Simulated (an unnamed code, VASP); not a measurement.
**AlRu: VASP beside the unnamed code**

One calculation is typed for both programs; each brings its own data sets. How far apart do they land? The structure shown is the end of the unnamed-code relaxation below.

Main program and level: unnamed code; plane waves, with VASP 6.6.1 beside it; LDA.

## (1) Starting point

The structure is tetragonal, space group P4/mmm (No. 123). The conventional cell has a = 2.994 Å, b = 2.994 Å, c = 2.835 Å, α = 90.00°, β = 90.00°, γ = 90.00°. Al has 8 Ru at 2.55 Å and 2 Al at 2.84 Å nearest. Nearest to Ru lie 8 Al at 2.55 Å and 2 Ru at 2.84 Å. Farther neighbours are not listed.

## (2) the unnamed code: relaxation, LDA

The unnamed code runs on its PAW soft_1 files.

This run makes the geometry at which the two programs are then compared.

input.yaml

```yaml
crystal:
  lattice:
    - [2.9834490446, 0.0, 0.0]
    - [0.0, 2.9834490446, 0.0]
    - [0.0, 0.0, 2.835492828]
  atoms:
    - { symbol: Al, position: [0.0, 0.0, 0.0] }
    - { symbol: Ru, position: [0.5, 0.5, 0.5] }
kpoints:
  mp_grid: { grid: [16, 16, 16] }
hamiltonian:
  xc: lda
  pseudopotentials: { kind: paw, paw: { folder: soft_1 }, xc_functional: pbe }
scf:
  occupations: { method: methfessel_paxton, width: 0.2 }
output:
  forces: true
  stress: true
  eigenvalues: true
relax:
  adjacent_minimum: "off"
  f_tol: 0.001
  max_steps: 60
  cell: { stress_tol: 0.01, fix: [c, angles] }
```

Command:

```sh
$ dft run input.yaml --threads 4 --pin off --max-ram 10240MiB --backend cpu --events-out ev --progress --plain --runs-dir out
```

Numbers of over 12 decimals in the logs are rounded to 6 here.

What it wrote:

```text
Engine: dft, aarch64-unknown-linux-gnu
Pseudopotentials: kind: paw
Pseudopotential: Al, paw, valence charge 3, recommended cutoff 420 eV (normal), soft_1/Al.paw
Pseudopotential: Ru, paw, valence charge 16, recommended cutoff 420 eV (normal), soft_1/Ru.paw
Functional definition: SPW92
  exchange = slater_x
  correlation = pw_c
Crystal: 2 atoms, lattice volume = 25.239 Å³
Basis set: ecut = 420 eV, 477 PW (Γ)
Bands: 14, of which v1, the nominal top of the filled ones, is band 10 counted from 1 (9 counted from 0)
Symmetry: 16 space group operations
Space group: P4/mmm (ITA 123), of the structure as read, at distance tolerance 2.9e-5 Å
k-points: 405 of 4096
Non-local potential: Al, projectors of the file, l = 0: 2, l = 1: 2, l = 2: 1
Non-local potential: Ru, projectors of the file, l = 0: 3, l = 1: 2, l = 2: 2, l = 3: 1
PAW form: soft (Blöchl's): semilocal exchange-correlation on the pseudo side does not see the compensation charge
PAW frozen core: Al, regenerated for the run's functional, and the local potential with it (the file was generated under x = pbe(κ = 0.804, μ = 0.219515), c = pbe(β = 0.066725))
PAW frozen core: Ru, regenerated for the run's functional, and the local potential with it (the file was generated under x = pbe(κ = 0.804, μ = 0.219515), c = pbe(β = 0.066725))
PAW one-centre angular grid: Al, 110 points (default); XC on 64 Gauss nodes
PAW one-centre angular grid: Ru, 590 points (default); XC on 64 Gauss nodes
Initial density: superposition of atomic densities (chi_scale 0.1, normalization cell, long waves kept (reshape's long-wave potential 0.00 eV rms))
Initial wavefunctions: pseudopotential atomic-orbital guess
Functional: x = slater, c = lda
SCF iter   1: F=—  HF=-6273.517842 eV  |F-HF|=—  |Δ(HF+E_count)|=         —  Δρ=1.18e-1  dr2=4.08e0  ethr=3.10e-3  ⟨swp⟩=4.8  Hψ=28001  notcnv=0
preconditioner: auto → none  [metal: Δε(μ)=0.002 eV  Ē_g=9.215 eV  σ=0.200 eV  W_gap=0.01  n_scr=6 (ndim 8)  ℏωp=24.5 eV  f_vac=0.000  D(μ)=1.34/eV (n_scr^D=18)  sad-step TF]
SCF iter   2: F=—  HF=-6272.823918 eV  |F-HF|=—  |Δ(HF+E_count)|=   6.94e-1  S|Δr|=    0.00e0  Δρ=6.96e-2  dr2=1.48e0  ethr=3.10e-3  ⟨swp⟩=2.9  Hψ=12920  notcnv=0  defer=36
SCF iter   3: F=—  HF=-6272.463067 eV  |F-HF|=—  |Δ(HF+E_count)|=   3.61e-1  S|Δr|=    0.00e0  Δρ=4.10e-3  dr2=4.46e-3  ethr=3.10e-3  ⟨swp⟩=2.0  Hψ=9313  notcnv=0  defer=36
SCF iter   4: F=—  HF=-6272.462612 eV  |F-HF|=—  |Δ(HF+E_count)|=   4.55e-4  S|Δr|=    0.00e0  Δρ=5.18e-4  dr2=2.20e-5  ethr=2.35e-5  ⟨swp⟩=1.1  Hψ=8867  notcnv=0  defer=36
SCF iter   5: F=—  HF=-6272.462623 eV  |F-HF|=—  |Δ(HF+E_count)|=   1.06e-5  S|Δr|=    0.00e0  Δρ=6.21e-5  dr2=3.31e-7  ethr=1.16e-7  ⟨swp⟩=2.4  Hψ=8998  notcnv=0  defer=36
SCF iter   6: F=-6272.462623 eV  HF=-6272.462623 eV  |F-HF|=1.79e-8  |Δ(HF+E_count)|=   6.81e-8  S|Δr|=    0.00e0  Δρ=1.31e-5  dr2=2.21e-8  ethr=5.26e-10  ⟨swp⟩=5.6  Hψ=26446  notcnv=0
SCF 1 converged in 6 iterations: F = -6272.462623 eV  dr2 = 2.21e-8
  greatest PAW one-centre occupation: 1.000 electrons in one spin orbital (limit 2), on the Ru atom at site 1 (counted from 0), in its partial waves of l = 0
relax step   1: F+E_penalty+E_count = -6272.46262272 eV  Δ(F+E_penalty+E_count) = +0.000e0 eV  max|allowed force component| = 2.598e-29 eV/Å  Δτ_max = 0.0000 Å  P = +5.378 GPa  Ω = 25.239 Å³  fix = [c, alpha, beta, gamma]  reactions: c +12.398 GPa  (6 SCF iters, dr2 threshold 1.00e-7 eV, accepted)
[...]
relax step   2: F+E_penalty+E_count = -6272.46344969 eV  Δ(F+E_penalty+E_count) = -8.270e-4 eV  max|allowed force component| = 0.000e0 eV/Å  Δτ_max = 0.0000 Å  P = +3.549 GPa  Ω = 25.428 Å³  energy of the carried Pulay correction = -1.758e-4 eV  fix = [c, alpha, beta, gamma]  reactions: c +10.967 GPa  (4 SCF iters, dr2 threshold 2.00e-7 eV, accepted)
[...]
relax step   3: F+E_penalty+E_count = -6272.46347135 eV  Δ(F+E_penalty+E_count) = -2.167e-5 eV  max|allowed force component| = 1.302e-29 eV/Å  Δτ_max = 0.0000 Å  P = +3.691 GPa  Ω = 25.413 Å³  energy of the carried Pulay correction = -1.618e-4 eV  fix = [c, alpha, beta, gamma]  reactions: c +11.079 GPa  (3 SCF iters, dr2 threshold 6.46e-8 eV, accepted)
[...]
relax step   4: F+E_penalty+E_count = -6272.46363625 eV  Δ(F+E_penalty+E_count) = -1.649e-4 eV  max|allowed force component| = 3.451e-30 eV/Å  Δτ_max = 0.0000 Å  P = +3.696 GPa  Ω = 25.413 Å³  fix = [c, alpha, beta, gamma]  reactions: c +11.081 GPa  stress off target by 3.13e-3 GPa on what of the cell is left free  SCF on the basis re-selected at this cell (its energy is not comparable with the rows above)  (5 SCF iters)
basis re-selected at this cell: Δ(F+E_penalty+E_count) = -1.649e-4 eV, ΔP = +0.004 GPa vs the last step (what re-selecting the basis moved, of the pressure what is left beyond the Pulay correction that the steps carried, after the strain that the cell walked since its last selection, with what the two solves' SCF thresholds leave and, on support functions, any second-order correction that the steps lacked; it is no measure of the basis error at this ecutwfc). The dense FFT grid was sized anew with the basis: this SCF ran on 24×24×20 points, the steps before it on 20×20×20, so part of this shift can come from that change (see relax.cell in the input reference). [rest of the remark cut]
SCF converged after 5 iterations
Stability not checked: this state was not tested for a lower state beside it, because cold or Methfessel-Paxton smearing, or corrected tetrahedra, fill the levels in a way that the test cannot read (fill_not_monotonic; see scf.lower_state_search)
Free energy (F): -6272.463636 eV
Harris-Foulkes:  -6272.463636 eV  (|F-HF|=1.82e-12)
Internal energy: -6272.462586 eV  (E = F + TS)
E sigma→0 (E₀):  -6272.463374 eV
Entropy (-TS):   -0.001050 eV (-0.525 meV/atom)
Fermi energy:    16.789109 eV
--- Per-component energies (eV) ---
  E_band       = -108.749269
  E_kinetic    = 491.157015
  E_local      = -1770.044837  (includes V_loc(G=0)·N_el)
  E_nonlocal   = 432.077915
  E_hartree    = 640.951704
  E_xc         = -209.436012
  E_vxc        = -247.852887  (∫ρ·V_xc dr)
  E_paw        = -3829.221579  (= ΣΔE_a)
  E_vpaw       = -295.990502  (= ΣTr[D̂ρ^β])
  E_aug_tail   = 0.000612  (compensation charges beyond the density's cutoff)
  E_ewald      = -2028.574806
  E_core_change = 0.627401  (= ΣΔE_core)
  E_smearing   = -0.001050  (= −TS)
  E_closure    = 0.000000  (closes the sum)
  Σ components = -6272.463636   (vs F -6272.463636, Δ=0.00e0)
--- Forces (eV/Å), atoms counted from 1 ---
  atom   1  Al    -0.00000000    -0.00000000     0.00000000
  atom   2  Ru     0.00000000     0.00000000     0.00000000
  max |Σ_I F_I| component: 6.11e-30 eV/Å
--- Stress (GPa, compression-positive) ---
        0.003130       0.000000       0.000000
        0.000000       0.003130       0.000000
        0.000000       0.000000      11.080508
  P = ⅓ Tr σ = 3.6956 GPa (36.956 kbar)
--- Band table (eV; the first three rows and the last of 405) ---
  k-point 0: bands = [... 6 lower, 12.8666, 16.7153, 17.1074, 17.1074, 22.4709, 22.4709, 24.2169, 27.7866]
  k-point 1: bands = [... 6 lower, 12.9176, 16.7290, 16.9731, 16.9731, 22.6524, 22.6524, 23.7122, 27.9870]
  k-point 2: bands = [... 6 lower, 13.0523, 16.6279, 16.6279, 16.7682, 22.6575, 23.1408, 23.1408, 27.4784]
  k-point 404: bands = [... 6 lower, 11.9259, 18.3015, 18.7099, 19.5788, 20.8814, 20.8814, 21.2628, 25.2888]
--- Relaxed structure (3 steps of the walk, 3 accepted, 1 SCFs on fresh bases) ---
  F+E_penalty+E_count = -6272.46363625 eV   max|allowed force component| = 3.451e-30 eV/Å   (the final SCF, on the basis selected at the relaxed cell)
  cell:  # Å, volume = 25.4133 Å³
    - [2.993758, 0, 0.0]
    - [0, 2.993758, 0.0]
    - [0.0, 0.0, 2.835492828]
  atoms:
    - { symbol: Al, position: [0, 0, 0.0] }
    - { symbol: Ru, position: [0.5, 0.5, 0.5] }
```

Run time: 8 s. Hardware: 4 threads of Arm Neoverse V1, shared host; peak memory 0.43 GiB.

In the SCF lines HF is the Harris–Foulkes energy and dr2 the Hartree energy of the density residual, in eV; the loop may stop once dr2 is under the threshold and the program's other checks hold. Hψ counts applications of the Hamiltonian.

## (3) VASP: single point, LDA, pair 1

The same cell, functional (in two slightly different forms), mesh and smearing now go to VASP, with its own data sets.

Lines of VASP's logs that name or quote its potential files are left out.

INCAR

```
SYSTEM = AlRu
PREC = Accurate
ENCUT = 500
EDIFF = 1E-06
NELM = 120
ISMEAR = 1
SIGMA = 0.2
LREAL = .FALSE.
ALGO = Normal
GGA = CA
NBANDS = 14
LASPH = .TRUE.
LORBIT = 11
LWAVE = .FALSE.
LCHARG = .FALSE.
ISIF = 2
GGA_COMPAT = .FALSE.
KPAR = 2
```

POSCAR

```
AlRu
1.0
    2.9937575664      0.0000000000      0.0000000000
    0.0000000000      2.9937575664      0.0000000000
    0.0000000000      0.0000000000      2.8354928280
Al Ru
1 1
Direct
    0.0000000000      0.0000000000      0.0000000000
    0.5000000000      0.5000000000      0.5000000000
```

KPOINTS

```
Automatic mesh
0
Gamma
16 16 16
0 0 0
```

PAW data sets: Al and Ru_pv (LDA family, release 64).

Command:

```sh
$ mpirun -np 2 vasp_std
```

What it wrote:

```text
[banner, memory and clock lines left out]
running    2 mpi-ranks, on    1 nodes
 distrk:  each k-point on    1 cores,    2 groups
 distr:  one band on    1 cores,    1 groups

 POSCAR found type information on POSCAR AlRu
 POSCAR found :  2 types and       2 ions
 LDA part: xc-table for (Slater(with rela. corr.)+CA(PZ))
 , standard interpolation
 POSCAR, INCAR and KPOINTS ok, starting setup
 FFT: planning ... GRIDC
 FFT: planning ... GRID_SOFT
 FFT: planning ... GRID
 WAVECAR not read
 entering main loop
       N       E                     dE             d eps       ncg     rms          rms(c)
DAV:   1     0.112097088628E+03    0.11210E+03   -0.92817E+03 11682   0.111E+03
DAV:   2    -0.149647806993E+02   -0.12706E+03   -0.12130E+03 12462   0.317E+02
DAV:   3    -0.168302046328E+02   -0.18654E+01   -0.18556E+01 13848   0.409E+01
DAV:   4    -0.168442868743E+02   -0.14082E-01   -0.14078E-01 14354   0.357E+00
DAV:   5    -0.168445162350E+02   -0.22936E-03   -0.22928E-03 14680   0.384E-01    0.139E+01
DAV:   6    -0.162322701239E+02    0.61225E+00   -0.25248E+00 12132   0.184E+01    0.255E+00
DAV:   7    -0.161643337967E+02    0.67936E-01   -0.19839E-01 12096   0.524E+00    0.240E+00
DAV:   8    -0.161443682045E+02    0.19966E-01   -0.20876E-02 14208   0.110E+00    0.210E-01
DAV:   9    -0.161442248406E+02    0.14336E-03   -0.68153E-04 14324   0.147E-01    0.132E-01
DAV:  10    -0.161442072643E+02    0.17576E-04   -0.42293E-05 13666   0.758E-02    0.139E-02
DAV:  11    -0.161442060814E+02    0.11829E-05   -0.52584E-06 14394   0.270E-02    0.808E-03
DAV:  12    -0.161442059910E+02    0.90373E-07   -0.13742E-07  9870   0.383E-03
   1 F= -.16144206E+02 E0= -.16143853E+02  d E =-.105876E-02
```

From OUTCAR (step 3):

```text
ion  position               nearest neighbor table
   1  0.000  0.000  0.000-   2 2.55   2 2.55   2 2.55   2 2.55   2 2.55   2 2.55   2 2.55   2 2.55

  LATTYP: Found a simple tetragonal cell.
 ALAT       =     2.9937575664
 C/A-ratio  =     0.9471350853

 Subroutine GETGRP returns: Found 16 space group operations
 (whereof 16 operations were pure point group operations)

The static configuration has the point symmetry D_4h.

 Found    405 irreducible k-points:

   k-points           NKPTS =    405   k-points in BZ     NKDIM =    405   number of bands    NBANDS=     14

   dimension x,y,z NGX =    24 NGY =   24 NGZ =   24
   dimension x,y,z NGXF=    48 NGYF=   48 NGZF=   48

   ENCUT  =  500.0 eV  36.75 Ry    6.06 a.u.   5.46  5.46  5.17*2*pi/ulx,y,z

   NELECT =      17.0000    total number of electrons

 k-points in reciprocal lattice and weights: Automatic mesh
   0.00000000  0.00000000  0.00000000       0.000
   0.06250000  0.00000000  0.00000000       0.001
   0.12500000  0.00000000  0.00000000       0.001
   0.18750000  0.00000000  0.00000000       0.001
   0.25000000  0.00000000  0.00000000       0.001
   0.31250000  0.00000000  0.00000000       0.001
   0.37500000  0.00000000  0.00000000       0.001
   0.43750000  0.00000000  0.00000000       0.001
   0.50000000  0.00000000  0.00000000       0.000
[...]
0.50000000  0.43750000  0.50000000       0.001
   0.50000000  0.50000000  0.50000000       0.000

 average (electrostatic) potential at core
       1 -65.9821       2 -67.6881

 E-fermi :  11.3076

 k-point     1 :       0.0000    0.0000    0.0000
  band No.  band energies     occupation
    ...
      3     -30.2549      2.00000
      4       1.3008      2.00000
      5       7.3709      2.00000
      6       7.3784      2.00000
      7      11.2334      1.58286
      8      11.6256     -0.04704
      9      11.6256     -0.04704
     10      16.9875      0.00000
     11      16.9875      0.00000
     12      18.7352      0.00000
    ...

 k-point     2 :       0.0625    0.0000    0.0000
  band No.  band energies     occupation
    ...
      3     -30.2543      2.00000
      4       1.3772      2.00000
      5       7.3966      2.00000
      6       7.4023      2.00000
      7      11.1291      2.02012
      8      11.5453     -0.07049
      9      11.6344     -0.04300
     10      16.6517      0.00000
     11      17.1530      0.00000
     12      18.8745      0.00000
    ...

 k-point     3 :       0.1250    0.0000    0.0000
  band No.  band energies     occupation
    ...
      4       1.6034      2.00000
      5       7.4514      2.00000
      6       7.4784      2.00000
      7      10.8565      2.00643
      8      11.3294      0.81707
      9      11.6596     -0.03202
     10      15.8702      0.00000
     11      17.6088      0.00000
     12      19.2671      0.00000
     13      21.7789      0.00000
    ...

  Total        0.1032249      0.1032249      1.8708158      0.0000000      0.0000000     -0.0000000
  in kB        6.5077841      6.5077841    117.9450751      0.0000000      0.0000000     -0.0000000
  external PRESSURE =      43.6535478 kB  Pullay stress =       0.0000000 kB

  energy-cutoff  :      500.00
  volume of cell :       25.41
      direct lattice vectors                 reciprocal lattice vectors
     2.993757566  0.000000000  0.000000000     0.334028383  0.000000000  0.000000000
     0.000000000  2.993757566  0.000000000     0.000000000  0.334028383  0.000000000
     0.000000000  0.000000000  2.835492828     0.000000000  0.000000000  0.352672379

 POSITION                                       TOTAL-FORCE (eV/Angst)
 -----------------------------------------------------------------------------------
      0.00000      0.00000      0.00000         0.000000      0.000000      0.000000
      1.49688      1.49688      1.41775         0.000000      0.000000      0.000000
 -----------------------------------------------------------------------------------
    total drift:                                0.000000     -0.000000     -0.000000

  FREE ENERGIE OF THE ION-ELECTRON SYSTEM (eV)
  ---------------------------------------------------
  free  energy   TOTEN  =       -16.1442059910 eV

  energy  without entropy=      -16.1431472354  energy(sigma->0) =      -16.14385307

 total charge
# of ion       s       p       d       tot
------------------------------------------
    1        0.405   0.450   0.000   0.855
    2        0.358   6.270   6.268  12.896
--------------------------------------------------
tot          0.762   6.720   6.268  13.751

[... 3 further parts left out ...]
```

This run has no spin polarisation. Its electron count is odd, so without a moment it is a metal by construction.

## (4) Side by side

Known differences besides the potentials themselves: the two LDA forms differ slightly; the data sets hold 19 valence electrons in the unnamed code (on its PAW soft_1 files) and 17 in VASP; the cutoff is 420 eV in the unnamed code and 500 eV in VASP; VASP's log shows a relativistic correction to its local exchange, the unnamed code's none; the unnamed code's pressure holds a Pulay correction, VASP's none. Total energies have different zeros and are not compared.

Both answers:

```tsv
quantity	unnamed code	VASP	difference
pressure (GPa)	3.70	4.37	-0.67
```

## (5) the unnamed code: relaxation, LDA

This run makes the geometry at which the two programs are then compared. The cell compared in this pair holds 25.68 Å³, against 25.41 Å³ for the pair before.

The structure compared here is the end of the unnamed-code relaxation.

input.yaml, as its differences from that of step 2:

```diff
@@ -2,5 +2,5 @@
   lattice:
-    - [2.9834490446, 0.0, 0.0]
-    - [0.0, 2.9834490446, 0.0]
-    - [0.0, 0.0, 2.835492828]
+    - [2.9536383624, 0.0, 0.0]
+    - [0.0, 2.9536383624, 0.0]
+    - [0.0, 0.0, 2.9241019788]
   atoms:
```

Command:

```sh
$ dft run input.yaml --threads 4 --pin off --max-ram 10240MiB --backend cpu --events-out ev --progress --plain --runs-dir out
```

What it wrote:

```text
[...]
Crystal: 2 atoms, lattice volume = 25.510 Å³
Basis set: ecut = 420 eV, 485 PW (Γ)
Bands: 14, of which v1, the nominal top of the filled ones, is band 10 counted from 1 (9 counted from 0)
Symmetry: 16 space group operations
[...]
k-points: 405 of 4096
[...]
k-point 404: bands = [... 6 lower, 11.7105, 18.2105, 18.3135, 19.2912, 20.7300, 20.7300, 20.8190, 25.3865]
--- Relaxed structure (3 steps of the walk, 3 accepted, 1 SCFs on fresh bases) ---
[...]
cell:  # Å, volume = 25.6778 Å³
    - [2.963348, 0.0, 0.0]
    - [0.0, 2.963348, 0.0]
    - [0.0, 0.0, 2.9241019788]
  atoms:
    - { symbol: Al, position: [0, 0, 0.0] }
    - { symbol: Ru, position: [0.500000, 0.500000, 0.500000] }
[key lines of the parts left out:]
SCF converged after 5 iterations
Free energy (F): -6272.496300 eV
Fermi energy:    16.560558 eV
P = ⅓ Tr σ = 0.8398 GPa (8.398 kbar)
```

It took 8.1 s on 4 threads of Arm Neoverse V1, shared host; peak memory 0.42 GiB.

## (6) VASP: single point, LDA, pair 2

The same cell, functional (in two slightly different forms), mesh and smearing now go to VASP, with its own data sets.

INCAR is that of step 3.

POSCAR

```
AlRu
1.0
    2.9633484236      0.0000000000      0.0000000000
    0.0000000000      2.9633484236      0.0000000000
    0.0000000000      0.0000000000      2.9241019788
Al Ru
1 1
Direct
    0.0000000000      0.0000000000      0.0000000000
    0.5000000000      0.5000000000      0.5000000000
```

KPOINTS is that of step 3.

Command:

```sh
$ mpirun -np 2 vasp_std
```

What it wrote:

```text
[... set-up lines as in an earlier step ...]
 entering main loop
       N       E                     dE             d eps       ncg     rms          rms(c)
DAV:   1     0.111931082769E+03    0.11193E+03   -0.92500E+03 11690   0.110E+03
DAV:   2    -0.150241368235E+02   -0.12696E+03   -0.12136E+03 12480   0.317E+02
DAV:   3    -0.168650113548E+02   -0.18409E+01   -0.18316E+01 13806   0.405E+01
DAV:   4    -0.168789759165E+02   -0.13965E-01   -0.13961E-01 14510   0.356E+00
[...]
DAV:   9    -0.161781889697E+02    0.15114E-03   -0.73623E-04 14328   0.158E-01    0.132E-01
DAV:  10    -0.161781716542E+02    0.17315E-04   -0.35862E-05 13784   0.714E-02    0.150E-02
DAV:  11    -0.161781706737E+02    0.98049E-06   -0.37385E-06 14598   0.237E-02
   1 F= -.16178171E+02 E0= -.16177721E+02  d E =-.134852E-02
```

(Part 1 of 2 ends here.)

[Lines on the potential files, build, host, timing and source positions are cut from VASP's logs without a mark.]

[Logs are printed without paths, hosts, clocks, repeated set-up lines and the standing remarks that a program may print on its own settings, such as how far it seeks lower states.]

[Hosts, paths, dates, database ids (printed as entryN), source tags and the programs' standing remarks are cut or masked in the printed files.]

[VASP runs that did not converge can be left out without a line of their own.]
